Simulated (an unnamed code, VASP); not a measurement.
# CsSrF3: VASP beside the unnamed code, part 2 of 2

Wanted: the spread between two codes on one cell, functional and k mesh. The cell is taken from a series of runs on this material, whose earlier steps may have relaxed, scaled, displaced or heated it; both programs get it as it stands.

VASP 6.6.1 and the unnamed code.

So far: The starting structure; the unnamed code: relaxation of cell and atoms, PBEsol.

### 3. VASP: relaxation of cell and atoms, PBEsol

Level of this step: PBEsol; plane waves and PAW (Cs_sv, Sr_sv, F) (VASP).

The same cell, functional and mesh now go to VASP, with its own data sets.

Lines of VASP's logs that name or quote its potential files are left out.

Contents of INCAR:

```
SYSTEM = CsSrF3
PREC = Accurate
ENCUT = 600
EDIFF = 1E-07
NELM = 120
ISMEAR = 0
SIGMA = 0.01
LREAL = .FALSE.
ALGO = Normal
GGA = PS
NBANDS = 50
LORBIT = 11
LWAVE = .FALSE.
LCHARG = .FALSE.
ISIF = 3
IBRION = 2
NSW = 80
EDIFFG = -0.005
LASPH = .TRUE.
GGA_COMPAT = .FALSE.
NELMIN = 4
EFERMI = MIDGAP
KPAR = 2
```

Contents of POSCAR:

```
CsSrF3
1.0
    3.3516660000      1.9350850000      5.4004050000
   -3.3516660000      1.9350850000      5.4004050000
    0.0000000000     -3.8701700000      5.4004050000
Cs Sr F
2 2 6
Direct
    0.2500000154      0.2500000154      0.2500000154
    0.7499999846      0.7499999846      0.7499999846
    0.5000000309      0.5000000309      0.5000000309
    0.0000000000      0.0000000000      0.0000000000
    0.2500000479      0.8021958813      0.6978041171
    0.7499999521      0.1978041187      0.3021958829
    0.8021958488      0.6978041821      0.2500000154
    0.1978041512      0.3021958179      0.7499999846
    0.6978041496      0.2499999829      0.8021959138
    0.3021958504      0.7500000171      0.1978040862
```

Contents of KPOINTS:

```
Automatic mesh
0
Gamma
6 6 6
0 0 0
```

PAW data sets: Cs_sv, Sr_sv and F (PBE family, release 64).

On the command line:

```sh
$ mpirun -np 2 vasp_std
```

Numbers of over 12 decimals in the logs are rounded to 6 here.

What it wrote:

```text
[banner, memory and clock lines left out]
running    2 mpi-ranks, on    1 nodes
 distrk:  each k-point on    1 cores,    2 groups
 distr:  one band on    1 cores,    1 groups

 POSCAR found type information on POSCAR CsSrF
 POSCAR found :  3 types and      10 ions
|                                                                             |
|               ----> ADVICE to this user running VASP <----                  |
|                                                                             |
|     You enforced a specific xc type in the INCAR file but a different       |
|     [... a line on the potential file left out ...]
|     I HOPE YOU KNOW WHAT YOU ARE DOING!                                     |
|                                                                             |

 LDA part: xc-table for (Slater+PW92), standard interpolation
 POSCAR, INCAR and KPOINTS ok, starting setup
 FFT: planning ... GRIDC
 FFT: planning ... GRID_SOFT
 FFT: planning ... GRID
 WAVECAR not read
 entering main loop
       N       E                     dE             d eps       ncg     rms          rms(c)
DAV:   1     0.647974383168E+03    0.64797E+03   -0.44850E+04  3200   0.167E+03
DAV:   2    -0.785582724007E+01   -0.65583E+03   -0.63538E+03  4104   0.349E+02
DAV:   3    -0.550207431014E+02   -0.47165E+02   -0.46957E+02  3880   0.968E+01
DAV:   4    -0.572697828680E+02   -0.22490E+01   -0.22462E+01  5180   0.144E+01
DAV:   5    -0.572913361019E+02   -0.21553E-01   -0.21548E-01  4046   0.165E+00    0.291E+01
DAV:   6    -0.516044684609E+02    0.56869E+01   -0.22766E+01  3732   0.272E+01    0.247E+01
DAV:   7    -0.515822275667E+02    0.22241E-01   -0.34518E+00  4110   0.725E+00    0.120E+01
DAV:   8    -0.514871395583E+02    0.95088E-01   -0.42994E-01  3798   0.360E+00    0.198E+00
DAV:   9    -0.514751762580E+02    0.11963E-01   -0.15004E-01  3912   0.165E+00    0.554E-01
DAV:  10    -0.514782942527E+02   -0.31180E-02   -0.19567E-02  3764   0.670E-01    0.291E-01
DAV:  11    -0.514785316508E+02   -0.23740E-03   -0.91882E-04  4528   0.133E-01    0.466E-02
DAV:  12    -0.514786220704E+02   -0.90420E-04   -0.16841E-04  3820   0.550E-02    0.164E-02
DAV:  13    -0.514786255441E+02   -0.34737E-05   -0.12768E-05  4400   0.153E-02    0.701E-03
DAV:  14    -0.514786252976E+02    0.24648E-06   -0.68993E-07  3964   0.375E-03    0.147E-03
DAV:  15    -0.514786253019E+02   -0.43065E-08   -0.24511E-07  2900   0.222E-03
   1 F= -.51478625E+02 E0= -.51478625E+02  d E =-.514786E+02
[...]
2 F= -.51479002E+02 E0= -.51479002E+02  d E =-.376979E-03
[...]
3 F= -.51479014E+02 E0= -.51479014E+02  d E =-.388247E-03
[...]
4 F= -.51479014E+02 E0= -.51479014E+02  d E =-.388606E-03
[...]
5 F= -.51479029E+02 E0= -.51479029E+02  d E =-.154145E-04
[...]
6 F= -.51479072E+02 E0= -.51479072E+02  d E =-.578960E-04
[...]
7 F= -.51479149E+02 E0= -.51479149E+02  d E =-.135439E-03
 curvature:  -6.59 expect dE=-0.538E-04 dE for cont linesearch -0.344E-04
 ZBRENT: increasing intervall
 opt :  22.8795  next Energy=   -51.479215 (dE=-0.201E-03)
 bond charge predicted
       N       E                     dE             d eps       ncg     rms          rms(c)
DAV:   1    -0.514784106244E+02    0.73872E-03   -0.80343E-01  3200   0.455E+00    0.205E-01
DAV:   2    -0.514794578133E+02   -0.10472E-02   -0.16041E-02  3340   0.617E-01    0.110E-01
DAV:   3    -0.514793004689E+02    0.15734E-03   -0.20749E-04  3836   0.851E-02    0.547E-02
DAV:   4    -0.514792405950E+02    0.59874E-04   -0.11212E-04  3770   0.676E-02    0.181E-02
DAV:   5    -0.514792437877E+02   -0.31927E-05   -0.21108E-05  4224   0.208E-02    0.556E-03
DAV:   6    -0.514792441660E+02   -0.37832E-06   -0.63699E-07  4056   0.340E-03    0.320E-03
DAV:   7    -0.514792445307E+02   -0.36468E-06   -0.16814E-07  2428   0.263E-03    0.686E-04
DAV:   8    -0.514792445207E+02    0.10004E-07   -0.30079E-08  1910   0.827E-04
   8 F= -.51479245E+02 E0= -.51479245E+02  d E =-.230613E-03
 curvature: -12.61 expect dE=-0.173E-03 dE for cont linesearch -0.110E-05
 trial: gam= 0.81837 g(F)=  0.267E-05 g(S)=  0.110E-04 ort = 0.117E-05 (trialstep = 0.324E+01)
 search vector abs. value=  0.261E-04
 reached required accuracy - stopping structural energy minimisation
```

Parts of OUTCAR (step 3):

```text
ion  position               nearest neighbor table
   1  0.250  0.250  0.250-   4 4.05   3 4.05   3 4.10   4 4.10   3 4.10   3 4.10   4 4.10   4 4.10

  LATTYP: Found a trigonal (rhomboedric) cell.
 ALAT       =     6.6439892457
 COS(alpha) =     0.4910283159

 Subroutine GETGRP returns: Found 12 space group operations
 (whereof  6 operations were pure point group operations)

The static configuration has the point symmetry S_6 .
 The point group associated with its full space group is D_3d.

 Found     32 irreducible k-points:

   k-points           NKPTS =     32   k-points in BZ     NKDIM =     32   number of bands    NBANDS=     50

   dimension x,y,z NGX =    54 NGY =   54 NGZ =   54
   dimension x,y,z NGXF=   108 NGYF=  108 NGZF=  108

   ENCUT  =  600.0 eV  44.10 Ry    6.64 a.u.  13.27 13.27 13.27*2*pi/ulx,y,z

   NELECT =      80.0000    total number of electrons

 k-points in reciprocal lattice and weights: Automatic mesh
   0.00000000  0.00000000  0.00000000       0.005
   0.16666667  0.00000000  0.00000000       0.028
   0.33333333  0.00000000 -0.00000000       0.028
   0.50000000  0.00000000 -0.00000000       0.014
   0.16666667  0.16666667  0.00000000       0.028
   0.33333333  0.16666667 -0.00000000       0.056
   0.50000000  0.16666667  0.00000000       0.056
  -0.33333333  0.16666667  0.00000000       0.056
  -0.16666667  0.16666667  0.00000000       0.028
[...]
-0.33333333  0.50000000  0.33333333       0.028
   0.50000000  0.50000000  0.50000000       0.005

 average (electrostatic) potential at core
       1 -49.3150       2 -49.3150       3 -37.7335       4 -37.7335       5 -77.3995
       6 -77.3995       7 -77.3995       8 -77.3995       9 -77.3995      10 -77.3995

 E-fermi :   0.9488

 k-point     1 :       0.0000    0.0000    0.0000
  band No.  band energies     occupation
    ...
     36      -2.3264      2.00000
     37      -2.3264      2.00000
     38      -2.2781      2.00000
     39      -2.2781      2.00000
     40      -2.2596      2.00000
     41       4.1487      0.00000
     42       5.7101      0.00000
     43       5.7101      0.00000
     44       6.3033      0.00000
     45       6.4164      0.00000
    ...

 k-point     2 :       0.1667    0.0000    0.0000
  band No.  band energies     occupation
    ...
     36      -2.3733      2.00000
     37      -2.3584      2.00000
     38      -2.3107      2.00000
     39      -2.2954      2.00000
     40      -2.2854      2.00000
     41       4.4367      0.00000
     42       5.8791      0.00000
     43       5.8883      0.00000
     44       6.3621      0.00000
     45       6.4050      0.00000
    ...

 k-point     3 :       0.3333    0.0000   -0.0000
  band No.  band energies     occupation
    ...
     36      -2.4320      2.00000
     37      -2.4272      2.00000
     38      -2.3622      2.00000
     39      -2.3048      2.00000
     40      -2.2961      2.00000
     41       5.1497      0.00000
     42       6.2939      0.00000
     43       6.3196      0.00000
     44       6.4437      0.00000
     45       6.5336      0.00000
    ...

  Total       -0.0185683     -0.0185683      0.0399318     -0.0000000     -0.0000000      0.0000000
  in kB       -0.1411653     -0.1411653      0.3035810     -0.0000000     -0.0000000      0.0000000
  external PRESSURE =       0.0070835 kB  Pullay stress =       0.0000000 kB

  energy-cutoff  :      600.00
  volume of cell :      210.74
      direct lattice vectors                 reciprocal lattice vectors
     3.358329982  1.938932450  5.394086399     0.148883523  0.085957954  0.061796069
    -3.358329982  1.938932450  5.394086399    -0.148883523  0.085957954  0.061796069
    -0.000000000 -3.877864900  5.394086399     0.000000000 -0.171915908  0.061796069

 POSITION                                       TOTAL-FORCE (eV/Angst)
 -----------------------------------------------------------------------------------
     -0.00000      0.00000      4.04557         0.000000      0.000000     -0.000000
     -0.00000      0.00000     12.13669         0.000000      0.000000      0.000000
     -0.00000      0.00000      8.09113         0.000000      0.000000     -0.000000
     -0.00000      3.87786     10.78817         0.000000      0.000000     -0.000000
     -1.85847     -0.65890      9.43965        -0.001518      0.002629      0.000000
      1.85847      0.65890      6.74261         0.001518     -0.002629     -0.000000
      0.35862      1.93893      9.43965         0.003035     -0.000000     -0.000000
     -0.35862     -1.93893      6.74261        -0.003035      0.000000      0.000000
      1.49986     -1.28004      9.43965        -0.001518     -0.002629      0.000000
     -1.49986      1.28004      6.74261         0.001518      0.002629      0.000000
 -----------------------------------------------------------------------------------
    total drift:                                0.000000     -0.000000      0.003047

  FREE ENERGIE OF THE ION-ELECTRON SYSTEM (eV)
  ---------------------------------------------------
  free  energy   TOTEN  =       -51.4792445207 eV

  energy  without entropy=      -51.4792445207  energy(sigma->0) =      -51.47924452

 reached required accuracy - stopping structural energy minimisation

 total charge
# of ion       s       p       d       tot
------------------------------------------
    1        1.842   4.700   0.027   6.569
    2        1.842   4.700   0.027   6.569
    3        2.004   5.790   0.225   8.019
    4        2.004   5.790   0.225   8.019
    5        1.727   4.350   0.000   6.077
    6        1.727   4.350   0.000   6.077
    7        1.727   4.350   0.000   6.077
    8        1.727   4.350   0.000   6.077
    9        1.727   4.350   0.000   6.077
   10        1.727   4.350   0.000   6.077
--------------------------------------------------
tot         18.051  47.082   0.504  65.637

[... 3 further parts left out ...]
```

CONTCAR:

```
CsSrF3
   1.00000000000000
     3.3583299815925662    1.9389324499711453    5.3940863991830605
    -3.3583299815925662    1.9389324499711453    5.3940863991830605
    -0.0000000000000000   -3.8778648999422907    5.3940863991830605
  Cs              Sr              F
     2     2     6
Direct
     0.2500000153999977    0.2500000153999977    0.2500000153999977
     0.7499999846000023    0.7499999846000023    0.7499999846000023
     0.5000000308999972    0.5000000308999972    0.5000000308999972
     1.0000000000000000    1.0000000000000000    0.0000000000000000
     0.2500000479000428    0.8033920588434342    0.6966079395565252
     0.7499999520999573    0.1966079411565658    0.3033920604434749
     0.8033920263433891    0.6966080045566081    0.2500000153999977
     0.1966079736566108    0.3033919954433920    0.7499999846000023
     0.6966079720565701    0.2499999828999598    0.8033920913434720
     0.3033920279434299    0.7500000171000402    0.1966079086565279
```

### 4. Comparison

Known differences besides the potentials themselves: fixed occupations in the unnamed code, narrow Gaussian smearing in VASP; the cutoff is 420 eV in the unnamed code and 600 eV in VASP; the unnamed code makes its cores anew for this functional, VASP keeps those of its PBE data sets; the unnamed code adds a Pulay correction to the stress that steers its cell, VASP none. Total energies have different zeros and are not compared.

The two programs side by side:

| quantity | unnamed code | VASP | difference |
| --- | --- | --- | --- |
| volume (Å³) | 210.15 | 210.74 | -0.28 % |
| edge a after relaxation, in the typed setting (Å) | 6.644 | 6.643 | +0.01 % |

### 5. Outcome

| Property | Result |
| --- | --- |
| difference in volume (relaxation of cell and atoms, PBEsol) | -0.28 % |

**Reading.** The difference in volume is -0.28 % (relaxation of cell and atoms, PBEsol), within the 1.2 % picked in this series as the mark of a large difference, as far as the stopping tolerances let one tell. How closely two codes agree says nothing of how well the functional describes the real material.

[Lines on the potential files, build, host, timing and source positions are cut from VASP's logs without a mark.]

[Logs are printed without paths, hosts, clocks, repeated set-up lines and the standing remarks that a program may print on its own settings, such as how far it seeks lower states.]

[Hosts, paths, dates, database ids (printed as entryN), source tags and the programs' standing remarks are cut or masked in the printed files.]

[VASP runs that did not converge can be left out without a line of their own.]
